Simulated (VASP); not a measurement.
# BaRh2 (Fd-3m) in VASP: settings compared, part 2 of 2

VASP 6.6.1.

**3. Single point, BLYP+D3(BJ)**

This run uses another cell than the first one, of 20.15 Å³/atom.

Contents of INCAR:

```
AGGAC = 1.0
AGGAX = 1.0
ALDAC = 0.0
ALDAX = 1.0
ALGO = Normal
EDIFF = 1E-6
ENCUT = 530
GGA = B5
GGA_COMPAT = False
ISIF = 2
ISMEAR = -1
IVDW = 12
LASPH = True
LCHARG = False
LREAL = False
LWAVE = False
NBANDS = 53
NELM = 120
PREC = Accurate
SIGMA = 0.15
VDW_A1 = 0.4298
VDW_A2 = 4.2359
VDW_S6 = 1.0
VDW_S8 = 2.6996
```

Contents of KPOINTS:

```
k-points
0
Gamma
  5 5 5
```

Contents of POSCAR:

```
BaRh2
1.0
    0.0000000000      3.9246184504      3.9246184504
    3.9246184504      0.0000000000      3.9246184504
    3.9246184504      3.9246184504      0.0000000000
Ba Rh
2 4
Direct
    0.5000000000      0.5000000000      0.5000000000
    0.7500000000      0.7500000000      0.7500000000
    0.1250000000      0.1250000000      0.6250000000
    0.1250000000      0.6250000000      0.1250000000
    0.1250000000      0.1250000000      0.1250000000
    0.6250000000      0.1250000000      0.1250000000
```

Potentials or basis: VASP PAW PBE potentials, release 64 (Ba_sv, Rh_sv_GW).

The run is started by

```sh
cat potpaw_PBE.64/Ba_sv/POTCAR potpaw_PBE.64/Rh_sv_GW/POTCAR > POTCAR
mpirun -np 1 vasp_std > vasp.out
```

OUTCAR:

```text
EDIFF = 1E-6
   ENCUT = 530
   GGA = B5
   ISIF = 2
   ISMEAR = -1
   IVDW = 12
   LASPH = True
   LREAL = False
   NELM = 120
   PREC = Accurate
 IVDW          = 12

 ion  position               nearest neighbor table
   1  0.500  0.500  0.500-   3 3.25   4 3.25   5 3.25   3 3.25   5 3.25   6 3.25   4 3.25   5 3.25
                             6 3.25   3 3.25   4 3.25   6 3.25   2 3.40   2 3.40   2 3.40   2 3.40
   2  0.750  0.750  0.750-   3 3.25   4 3.25   6 3.25   4 3.25   5 3.25   6 3.25   3 3.25   5 3.25
                             6 3.25   3 3.25   4 3.25   5 3.25   1 3.40   1 3.40   1 3.40   1 3.40
   3  0.125  0.125  0.625-   2 3.25   2 3.25   1 3.25   2 3.25   1 3.25   1 3.25
   4  0.125  0.625  0.125-   2 3.25   2 3.25   1 3.25   2 3.25   1 3.25   1 3.25
   5  0.125  0.125  0.125-   2 3.25   2 3.25   2 3.25   1 3.25   1 3.25   1 3.25
   6  0.625  0.125  0.125-   2 3.25   2 3.25   1 3.25   2 3.25   1 3.25   1 3.25

  LATTYP: Found a face centered cubic cell.
 ALAT       =     7.8492369008

  Lattice vectors:

 A1 = (   0.0000000000,   3.9246184504,   3.9246184504)
 A2 = (   3.9246184504,   0.0000000000,   3.9246184504)
 A3 = (   3.9246184504,   3.9246184504,   0.0000000000)

Analysis of symmetry for initial positions (statically):
=====================================================================
 Subroutine PRICEL returns:
 Original cell was already a primitive cell.

 Routine SETGRP: Setting up the symmetry group for a
 face centered cubic supercell.

 Subroutine GETGRP returns: Found 48 space group operations
 (whereof 24 operations were pure point group operations)
 out of a pool of 48 trial point group operations.

The static configuration has the point symmetry T_d .
 The point group associated with its full space group is O_h .

Analysis of symmetry for dynamics (positions and initial velocities):
=====================================================================
 Subroutine PRICEL returns:
 Original cell was already a primitive cell.

 Routine SETGRP: Setting up the symmetry group for a
 face centered cubic supercell.

 Subroutine GETGRP returns: Found 48 space group operations
 (whereof 24 operations were pure point group operations)
 out of a pool of 48 trial point group operations.

The dynamic configuration has the point symmetry T_d .
 The point group associated with its full space group is O_h .

 Subroutine INISYM returns: Found 48 space group operations
 (whereof 24 operations are pure point group operations),
 and found     1 'primitive' translations

----------------------------------------------------------------------------------------

                                     Primitive cell

  volume of cell :     120.8989

  direct lattice vectors                    reciprocal lattice vectors
     0.000000000  3.924618450  3.924618450    -0.127400920  0.127400920  0.127400920
     3.924618450  0.000000000  3.924618450     0.127400920 -0.127400920  0.127400920
     3.924618450  3.924618450  0.000000000     0.127400920  0.127400920 -0.127400920

  length of vectors
     5.550248640  5.550248640  5.550248640     0.220664866  0.220664866  0.220664866

  position of ions in fractional coordinates (direct lattice)
     0.500000000  0.500000000  0.500000000
     0.750000000  0.750000000  0.750000000
     0.125000000  0.125000000  0.625000000
     0.125000000  0.625000000  0.125000000
     0.125000000  0.125000000  0.125000000
     0.625000000  0.125000000  0.125000000

  ion indices of the primitive-cell ions
[... 42 lines left out ...]
 -0.200000  0.200000  0.000000     12.000000
  0.400000  0.400000  0.000000      6.000000
 -0.400000  0.400000  0.000000     12.000000
 -0.400000  0.400000  0.200000     24.000000
   k-points           NKPTS =     10   k-points in BZ     NKDIM =     10   number of bands    NBANDS=     53
   number of dos      NEDOS =    301   number of ions     NIONS =      6
   total plane-waves  NPLWV =  74088
   dimension x,y,z NGX =    42 NGY =   42 NGZ =   42
   dimension x,y,z NGXF=    84 NGYF=   84 NGZF=   84
   ions per type =               2   4
   NGX,Y,Z   is equivalent  to a cutoff of  12.58, 12.58, 12.58 a.u.
   NGXF,Y,Z  is equivalent  to a cutoff of  25.16, 25.16, 25.16 a.u.
 SYSTEM =  unknown system
   PREC   = accura    normal or accurate (medium, high low for compatibility)
   ISTART =      0    job   : 0-new  1-cont  2-samecut
   ICHARG =      2    charge: 1-file 2-atom 10-const
   ISPIN  =      1    spin polarized calculation?
   LNONCOLLINEAR =      F non collinear calculations
   LSORBIT =      F    spin-orbit coupling
   LASPH  =      T    aspherical Exc in radial PAW
   ENCUT  =  530.0 eV  38.95 Ry    6.24 a.u.  10.42 10.42 10.42*2*pi/ulx,y,z
   NELM   =    120;   NELMIN=  2; NELMDL= -5     # of ELM steps
   EDIFF  = 0.1E-05   stopping-criterion for ELM
   LREAL  =      F    real-space projection
   EDIFFG = 0.1E-04   stopping-criterion for IOM
   NSW    =      0    number of steps for IOM
   IBRION =     -1    ionic relax: 0-MD 1-quasi-New 2-CG
   NFREE  =      0    steps in history (QN), initial steepest desc. (CG)
   ISIF   =      2    stress and relaxation
   ISYM   =      2    0-nonsym 1-usesym 2-fastsym
   POTIM  = 0.5000    time-step for ionic-motion
   TEBEG  =    0.0;   TEEND  =   0.0 temperature during run
   PSTRESS=    0.0 pullay stress
   NELECT =      88.0000    total number of electrons
   NUPDOWN=      -1.0000    fix difference up-down
   EMIN   =  10.00;   EMAX   =-10.00  energy-range for DOS
   EFERMI =   0.00;   METHOD = LEGACY
   ISMEAR =    -1;   SIGMA  =   0.15  broadening in eV -4-tet -1-fermi 0-gaus
   EFERMI_NEDOS =   21; number of points for ismear=-14 and -15
   IALGO  =     38    algorithm
   IMIX   =      4    mixing-type and parameters
     AMIX     =   0.40;   BMIX     =  1.00
     AMIX_MAG =   1.60;   BMIX_MAG =  1.00
  volume/ion in A,a.u.               =      20.15       135.98
  Fermi-wavevector in a.u.,A,eV,Ry     =   1.472634  2.782876 29.506304  2.168652
  Thomas-Fermi vector in A             =   2.587625
   LORBIT       =      0    0 simple, 1 ext, 2 COOP (PROOUT), +10 PAW based schemes
   GGA     = B5    functional components
   LHFCALC =     F    Hartree Fock is set to
   AEXX    =    0.0000 exact exchange contribution
   IVDW    =    12    specifies the selected vdW correction
   LEPSILON=     F    determine dielectric tensor
   LRPA    =     F    only Hartree local field effects (RPA)
 non-spin polarized calculation
  energy-cutoff  :      530.00
  volume of cell :      120.90
 maximum number of plane-waves:      3383
 NGX is ok and might be reduce to    42
   NGX = 21   NGY = 21   NGZ = 21

 number of electron      88.0000002 magnetization

 Free energy of the ion-electron system (eV)
  ---------------------------------------------------
  ext. energy  EPLUGINS =         0.00000000
  ---------------------------------------------------
  free energy    TOTEN  =       -25.07797278 eV

  energy without entropy =      -24.59539283  energy(sigma->0) =      -24.83668280

 E-fermi :   6.9692     XC(G=0): -11.1962

 val. band max:        6.8707721276   @ k =  -0.4000   0.4000   0.2000
 cond. band min:       6.9986680690   @ k =  -0.4000   0.4000   0.0000
 fundamental gap:      0.1278959414
 Fermi energy:         6.9691796124

 k-point     1 :       0.0000    0.0000    0.0000
  band No.  band energies     occupation
      1     -70.3333      2.00000
      2     -70.2815      2.00000
      3     -70.2815      2.00000
      4     -70.2815      2.00000
      5     -38.8169      2.00000
      6     -38.5109      2.00000
[... 549 lines left out ...]
     52      11.3372      0.00000
     53      11.7801      0.00000

------------------------ aborting loop because EDIFF is reached ----------------------------------------

 Edisp (eV)   -7.27665

 E8    (eV) :    -5.6804

  FORCE on cell =-STRESS in cart. coord.  units (eV):
  Direction    XX          YY          ZZ          XY          YZ          ZX
  --------------------------------------------------------------------------------------
  -------------------------------------------------------------------------------------
  Total       0.64816     0.64816     0.64816    -0.00000    -0.00000     0.00000
  in kB       8.58955     8.58955     8.58955    -0.00000    -0.00000     0.00000
  external pressure =        8.59 kB  Pullay stress =        0.00 kB

 VOLUME and BASIS-vectors are now :
 -----------------------------------------------------------------------------
  energy-cutoff  :      530.00
  volume of cell :      120.90
      direct lattice vectors                 reciprocal lattice vectors
     0.000000000  3.924618450  3.924618450    -0.127400920  0.127400920  0.127400920
     3.924618450  0.000000000  3.924618450     0.127400920 -0.127400920  0.127400920
     3.924618450  3.924618450  0.000000000     0.127400920  0.127400920 -0.127400920

 POSITION                                       TOTAL-FORCE (eV/Angst)
 -----------------------------------------------------------------------------------
      3.92462      3.92462      3.92462         0.000000      0.000000      0.000000
      5.88693      5.88693      5.88693        -0.000000     -0.000000     -0.000000
      2.94346      2.94346      0.98115        -0.000000     -0.000000      0.000000
      2.94346      0.98115      2.94346        -0.000000     -0.000000      0.000000
      0.98115      0.98115      0.98115        -0.000000     -0.000000      0.000000
      0.98115      2.94346      2.94346        -0.000000     -0.000000      0.000000
 -----------------------------------------------------------------------------------
    total drift:                                0.000000      0.000000      0.000000

  FREE ENERGIE OF THE ION-ELECTRON SYSTEM (eV)
  ---------------------------------------------------
  free  energy   TOTEN  =       -32.3546261633 eV

  energy  without entropy=      -31.8720462128  energy(sigma->0) =      -32.11333619
```

It took 3.8 min on 1 thread of AMD EPYC 7R43 (Zen 3), shared host; peak memory 0.25 GiB.

What came out:

| Item | Value |
| --- | --- |
| Free energy | -32.3546 eV |
| Pressure | 0.9 GPa |
| Band gap on the k mesh | zero (bands 44 and 45 overlap by 0.87 eV) |
| Dispersion energy per atom | -1.213 eV |

Caveat: the PAW data sets were made with another functional, which shifts forces and pressure a little; spin-orbit coupling is left out, which moves the levels of the heavy elements.
